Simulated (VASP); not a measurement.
# ZrTi6O16 (a cell with a defect) in VASP: single point with PBE

Aim: the single point of ZrTi6O16 (a cell with a defect) with PBE.

All numbers are computed with VASP 6.6.1; they aren't measurements. Logs are shortened: lines on timing, memory, paths and dates and some standing lists are left out, and cuts for length are marked.

### 1 The cell of the first run

The cell holds a defect, 23 atoms: a = 6.567 Å, b = 6.567 Å, c = 5.927 Å, α = 90.00°, β = 90.00°, γ = 90.00°.

### 2 Single point, PBE

File INCAR:

```
PREC     = Accurate       # precision mode
ENCUT    = 520            # plane-wave cutoff, eV
EDIFF    = 1E-6           # SCF threshold, eV
ISMEAR   = -1             # smearing method
SIGMA    = 0.01           # smearing width, eV
LREAL    = F              # projectors in reciprocal space
LASPH    = T              # aspherical terms in the spheres
NELM     = 120            # most SCF steps
ALGO     = Normal         # electronic algorithm
ISIF     = 2              # what is computed and relaxed
LWAVE    = F              # write WAVECAR
LCHARG   = F              # write CHGCAR
GGA      = PE             # functional
NELECT   = 184.0        
NBANDS   = 107            # bands
GGA_COMPAT= F
```

File KPOINTS:

```
Automatic mesh
0
Gamma
  1 1 1
```

File POSCAR:

```
ZrTi6O16
1.0
    4.6435389800      4.6435389800      0.0000000000
   -4.6435389800      4.6435389800      0.0000000000
    0.0000000000      0.0000000000      5.9273749100
Ti O Zr
6 16 1
Direct
    0.0863323215      0.4827319227      0.0041930872
    0.4955571623      0.0121215737      0.0658242487
    0.0048908817      0.0338883771      0.3044799810
   -0.2777577631      0.4882543271      0.4877655022
    0.5141121912     -0.0105906293      0.5498854129
   -0.0006316303     -0.0399118002      0.7905880885
    0.2826934383      0.4642252406      0.2055172852
    0.7151984756      0.0054206501      0.2411789404
    0.0162782094      0.1890053047     -0.0194367661
    0.4246629583      0.7666211085      0.0075851453
    0.0271302773      0.7903382562      0.0186934354
    0.4765349251      0.2382636400     -0.0856272815
    0.3015130283      0.0437294703      0.2797941796
    0.8020886690      0.4978043708      0.1905405035
    0.2400555923      0.5094076975      0.7688443989
    0.7101922724     -0.0353429789      0.7752718648
   -0.0329564370      0.2260798293      0.5009875442
    0.5509375524      0.7076109438      0.4956026984
   -0.0106734325      0.8173962825      0.4907691928
    0.5609297157      0.2766232836      0.5070050479
    0.2829242967     -0.0189299585      0.7021833549
    0.8133341868      0.5239060145      0.7751566368
    0.5404328489      0.5097409562      0.9678421033
```

Potentials or basis: VASP PAW PBE potentials, release 64 (Ti_sv, O, Zr_sv).

Command:

```console
> cat potpaw_PBE.64/Ti_sv/POTCAR potpaw_PBE.64/O/POTCAR potpaw_PBE.64/Zr_sv/POTCAR > POTCAR
> mpirun -np 1 vasp_gam > vasp.out
```

OUTCAR:

```text
PREC = Accurate
   ENCUT = 520
   EDIFF = 1E-6
   ISMEAR = -1
   LREAL = F
   LASPH = T
   NELM = 120
   ISIF = 2
   GGA = PE
   NELECT = 184.0

 ion  position               nearest neighbor table
   1  0.086  0.483  0.004-  15 1.73   7 1.76   9 1.99  11 2.06  14 2.17  22 2.26  23 3.00
   2  0.496  0.012  0.066-  10 1.71  12 1.74   8 1.78  13 1.81  16 2.25   5 2.88  23 3.33  23 3.36

   3  0.005  0.034  0.304-  17 1.74  19 1.80   8 1.95  13 1.95   9 2.17  11 2.33
   4  0.722  0.488  0.488-  20 1.75  22 1.82  18 1.83  14 1.84  17 2.36  23 3.09  23 3.31
   5  0.514  0.989  0.550-  21 1.77  16 1.86  18 1.89  20 1.93  13 2.15   8 2.26   2 2.88
   6  0.999  0.960  0.791-  11 1.76   9 1.88  16 1.90  21 1.94  19 2.01
   7  0.283  0.464  0.206-   1 1.76  23 2.22
   8  0.715  0.005  0.241-   2 1.78   3 1.95   5 2.26
   9  0.016  0.189  0.981-   6 1.88   1 1.99   3 2.17
  10  0.425  0.767  0.008-   2 1.71  23 1.87
  11  0.027  0.790  0.019-   6 1.76   1 2.06   3 2.33
  12  0.477  0.238  0.914-   2 1.74  23 1.86
  13  0.302  0.044  0.280-   2 1.81   3 1.95   5 2.15
  14  0.802  0.498  0.191-   4 1.84  23 2.17   1 2.17
  15  0.240  0.509  0.769-   1 1.73  23 2.30
  16  0.710  0.965  0.775-   5 1.86   6 1.90   2 2.25
  17  0.967  0.226  0.501-   3 1.74   4 2.36
  18  0.551  0.708  0.496-   4 1.83   5 1.89
  19  0.989  0.817  0.491-   3 1.80   6 2.01
  20  0.561  0.277  0.507-   4 1.75   5 1.93
  21  0.283  0.981  0.702-   5 1.77   6 1.94
  22  0.813  0.524  0.775-   4 1.82  23 2.13   1 2.26
  23  0.540  0.510  0.968-  12 1.86  10 1.87  22 2.13  14 2.17   7 2.22  15 2.30   1 3.00   4 3.09
                             4 3.31   2 3.33   2 3.36

  LATTYP: Found a simple tetragonal cell.
 ALAT       =     6.5669558029
 C/A-ratio  =     0.9026061828

  Lattice vectors:

 A1 = (   4.6435389800,   4.6435389800,   0.0000000000)
 A2 = (  -4.6435389800,   4.6435389800,   0.0000000000)
 A3 = (   0.0000000000,   0.0000000000,   5.9273749100)

Analysis of symmetry for initial positions (statically):
=====================================================================
 Subroutine PRICEL returns:
 Original cell was already a primitive cell.

 Routine SETGRP: Setting up the symmetry group for a
 simple tetragonal supercell.

 Subroutine GETGRP returns: Found  1 space group operations
 (whereof  1 operations were pure point group operations)
 out of a pool of 16 trial point group operations.

The static configuration has the point symmetry C_1 .

Analysis of symmetry for dynamics (positions and initial velocities):
=====================================================================
 Subroutine PRICEL returns:
 Original cell was already a primitive cell.

 Routine SETGRP: Setting up the symmetry group for a
 simple tetragonal supercell.

 Subroutine GETGRP returns: Found  1 space group operations
 (whereof  1 operations were pure point group operations)
 out of a pool of 16 trial point group operations.

The dynamic configuration has the point symmetry C_1 .

 Subroutine INISYM returns: Found  1 space group operations
 (whereof  1 operations are pure point group operations),
 and found     1 'primitive' translations

----------------------------------------------------------------------------------------

                                     Primitive cell

  volume of cell :     255.6175

  direct lattice vectors                    reciprocal lattice vectors
     4.643538980  4.643538980  0.000000000     0.107676495  0.107676495  0.000000000
    -4.643538980  4.643538980  0.000000000    -0.107676495  0.107676495  0.000000000
     0.000000000  0.000000000  5.927374910     0.000000000  0.000000000  0.168708748

  length of vectors
     6.566955803  6.566955803  5.927374910     0.152277559  0.152277559  0.168708748

  position of ions in fractional coordinates (direct lattice)
     0.086332322  0.482731923  0.004193087
     0.495557162  0.012121574  0.065824249
     0.004890882  0.033888377  0.304479981
     0.722242237  0.488254327  0.487765502
     0.514112191  0.989409371  0.549885413
     0.999368370  0.960088200  0.790588089
[... 15 lines left out ...]
     0.813334187  0.523906014  0.775156637
     0.540432849  0.509740956  0.967842103

  ion indices of the primitive-cell ions
   primitive index   ion index
                 1           1
                 2           2
                 3           3
                 4           4
                 5           5
                 6           6
[... 15 lines left out ...]
                22          22
                23          23

----------------------------------------------------------------------------------------

 KPOINTS: Automatic mesh

Automatic generation of k-mesh.
 Grid dimensions read from file:
 generate k-points for:    1    1    1

 Generating k-lattice:

  Cartesian coordinates                     Fractional coordinates (reciprocal lattice)
     0.107676495  0.107676495  0.000000000     1.000000000  0.000000000  0.000000000
    -0.107676495  0.107676495  0.000000000     0.000000000  1.000000000  0.000000000
     0.000000000  0.000000000  0.168708748     0.000000000  0.000000000  1.000000000

  Length of vectors
     0.152277559  0.152277559  0.168708748

  Shift w.r.t. Gamma in fractional coordinates (k-lattice)
     0.000000000  0.000000000  0.000000000

 Subroutine IBZKPT returns following result:
 ===========================================

 Found      1 irreducible k-points:

 Following reciprocal coordinates:
            Coordinates               Weight
  0.000000  0.000000  0.000000      1.000000
   k-points           NKPTS =      1   k-points in BZ     NKDIM =      1   number of bands    NBANDS=    107
   number of dos      NEDOS =    301   number of ions     NIONS =     23
   total plane-waves  NPLWV = 120000
   dimension x,y,z NGX =    50 NGY =   50 NGZ =   48
   dimension x,y,z NGXF=   100 NGYF=  100 NGZF=   96
   ions per type =               6  16   1
   NGX,Y,Z   is equivalent  to a cutoff of  12.66, 12.66, 13.46 a.u.
   NGXF,Y,Z  is equivalent  to a cutoff of  25.32, 25.32, 26.93 a.u.
 SYSTEM =  unknown system
   PREC   = accura    normal or accurate (medium, high low for compatibility)
   ISTART =      0    job   : 0-new  1-cont  2-samecut
   ICHARG =      2    charge: 1-file 2-atom 10-const
   ISPIN  =      1    spin polarized calculation?
   LNONCOLLINEAR =      F non collinear calculations
   LSORBIT =      F    spin-orbit coupling
   LASPH  =      T    aspherical Exc in radial PAW
   ENCUT  =  520.0 eV  38.22 Ry    6.18 a.u.  12.21 12.21 11.02*2*pi/ulx,y,z
   NELM   =    120;   NELMIN=  2; NELMDL= -5     # of ELM steps
   EDIFF  = 0.1E-05   stopping-criterion for ELM
   LREAL  =      F    real-space projection
   EDIFFG = 0.1E-04   stopping-criterion for IOM
   NSW    =      0    number of steps for IOM
   IBRION =     -1    ionic relax: 0-MD 1-quasi-New 2-CG
   NFREE  =      0    steps in history (QN), initial steepest desc. (CG)
   ISIF   =      2    stress and relaxation
   ISYM   =      2    0-nonsym 1-usesym 2-fastsym
   POTIM  = 0.5000    time-step for ionic-motion
   TEBEG  =    0.0;   TEEND  =   0.0 temperature during run
   PSTRESS=    0.0 pullay stress
   NELECT =     184.0000    total number of electrons
   NUPDOWN=      -1.0000    fix difference up-down
   EMIN   =  10.00;   EMAX   =-10.00  energy-range for DOS
   EFERMI =   0.00;   METHOD = LEGACY
   ISMEAR =    -1;   SIGMA  =   0.01  broadening in eV -4-tet -1-fermi 0-gaus
   EFERMI_NEDOS =   21; number of points for ismear=-14 and -15
   IALGO  =     38    algorithm
   IMIX   =      4    mixing-type and parameters
     AMIX     =   0.40;   BMIX     =  1.00
     AMIX_MAG =   1.60;   BMIX_MAG =  1.00
  volume/ion in A,a.u.               =      11.11        75.00
  Fermi-wavevector in a.u.,A,eV,Ry     =   1.467182  2.772571 29.288204  2.152622
  Thomas-Fermi vector in A             =   2.582830
   LORBIT       =      0    0 simple, 1 ext, 2 COOP (PROOUT), +10 PAW based schemes
   GGA     = PE    functional components
   LHFCALC =     F    Hartree Fock is set to
   AEXX    =    0.0000 exact exchange contribution
   IVDW    =     0    specifies the selected vdW correction
   LEPSILON=     F    determine dielectric tensor
   LRPA    =     F    only Hartree local field effects (RPA)
 non-spin polarized calculation
  energy-cutoff  :      520.00
  volume of cell :      255.62
 maximum number of plane-waves:      3432
 NGX is ok and might be reduce to    50
   NGX = 25   NGY = 25   NGZ = 23

 number of electron     184.0000006 magnetization

 Free energy of the ion-electron system (eV)
  ---------------------------------------------------
  ext. energy  EPLUGINS =         0.00000000
  ---------------------------------------------------
  free energy    TOTEN  =      -174.53289906 eV

  energy without entropy =     -174.53289906  energy(sigma->0) =     -174.53289906

 E-fermi :   4.3295     XC(G=0): -11.1021

 val. band max:        4.0184679941   @ k =   0.0000   0.0000   0.0000
 cond. band min:       6.9858157676   @ k =   0.0000   0.0000   0.0000
 fundamental gap:      2.9673477736
 Fermi energy:         4.3295016262

 k-point     1 :       0.0000    0.0000    0.0000
  band No.  band energies     occupation
      1     -52.3929      2.00000
      2     -52.2083      2.00000
      3     -51.9794      2.00000
      4     -51.8776      2.00000
      5     -51.8180      2.00000
      6     -51.5153      2.00000
[... 96 lines left out ...]
    103       8.2437      0.00000
    104       8.3339      0.00000
 [bands above 104 left out]

------------------------ aborting loop because EDIFF is reached ----------------------------------------

  FORCE on cell =-STRESS in cart. coord.  units (eV):
  Direction    XX          YY          ZZ          XY          YZ          ZX
  --------------------------------------------------------------------------------------
  -------------------------------------------------------------------------------------
  Total       62.6095419     65.0458747     67.7691114     -9.0974192      2.0247554      0.0892970
  in kB      392.4284852    407.6991036    424.7679979    -57.0214435     12.6909041      0.5597017
  external PRESSURE =     408.2985289 kB  Pullay stress =       0.0000000 kB

 VOLUME and BASIS-vectors are now :
 -----------------------------------------------------------------------------
  energy-cutoff  :      520.00
  volume of cell :      255.62
      direct lattice vectors                 reciprocal lattice vectors
     4.643538980  4.643538980  0.000000000     0.107676495  0.107676495  0.000000000
    -4.643538980  4.643538980  0.000000000    -0.107676495  0.107676495  0.000000000
     0.000000000  0.000000000  5.927374910     0.000000000  0.000000000  0.168708748

 POSITION                                       TOTAL-FORCE (eV/Angst)
 -----------------------------------------------------------------------------------
     -1.84070      2.64247      0.02485        -0.139018     -0.125589      0.010056
      2.24485      2.35743      0.39017         0.007646      0.030306      0.040257
     -0.13465      0.18007      1.80477         0.032801     -0.007941     -0.117803
      1.08653      5.62099      2.89117         0.016127      0.092638     -0.010950
     -2.20706      6.98166      3.25938        -0.001777      0.060310     -0.030860
      0.18240      9.09881      4.68611        -0.023505      0.051115     -0.062831
[... 15 lines left out ...]
      1.34397      6.20953      4.59464         0.022578      0.019203      0.042613
      0.14252      4.87652      5.73676         0.049726      0.041988     -0.000428
 -----------------------------------------------------------------------------------
    total drift:                                0.000534      0.000450     -0.000685

  FREE ENERGIE OF THE ION-ELECTRON SYSTEM (eV)
  ---------------------------------------------------
  free  energy   TOTEN  =      -174.5328990611 eV

  energy  without entropy=     -174.5328990611  energy(sigma->0) =     -174.53289906
```

Run time: 62 s. Hardware: 1 thread of Intel Xeon (Emerald Rapids), shared host; peak memory 0.32 GiB.

Results:

| Property | Result |
| --- | --- |
| Free energy | -174.5329 eV |
| Largest force | 0.188 eV/Å |

Forces on the atoms (eV/Å):
```
Ti  -0.139 -0.126  0.010
Ti   0.008  0.030  0.040
Ti   0.033 -0.008 -0.118
Ti   0.016  0.093 -0.011
Ti  -0.002  0.060 -0.031
Ti  -0.024  0.051 -0.063
O    0.079  0.062  0.093
O    0.011  0.026  0.025
O   -0.021  0.015  0.023
O   -0.077 -0.012 -0.037
O    0.054 -0.042  0.070
O    0.029 -0.080 -0.057
O   -0.021  0.004  0.017
O    0.026  0.007 -0.047
O    0.033  0.049 -0.089
O    0.004 -0.010  0.032
O   -0.056  0.039  0.076
O   -0.036 -0.033 -0.008
O    0.044 -0.066  0.017
O    0.003 -0.069 -0.005
O   -0.036 -0.051  0.022
O    0.023  0.019  0.043
Zr   0.050  0.042  0.000
```

Caveat: the k points lie up to 1.06 Å⁻¹ apart, too coarse for converged energies, forces and pressures; the cell carries a net charge on a neutralising background, which shifts energy and pressure; the cell is charged against a uniform background, so pressure and absolute levels hang on convention.
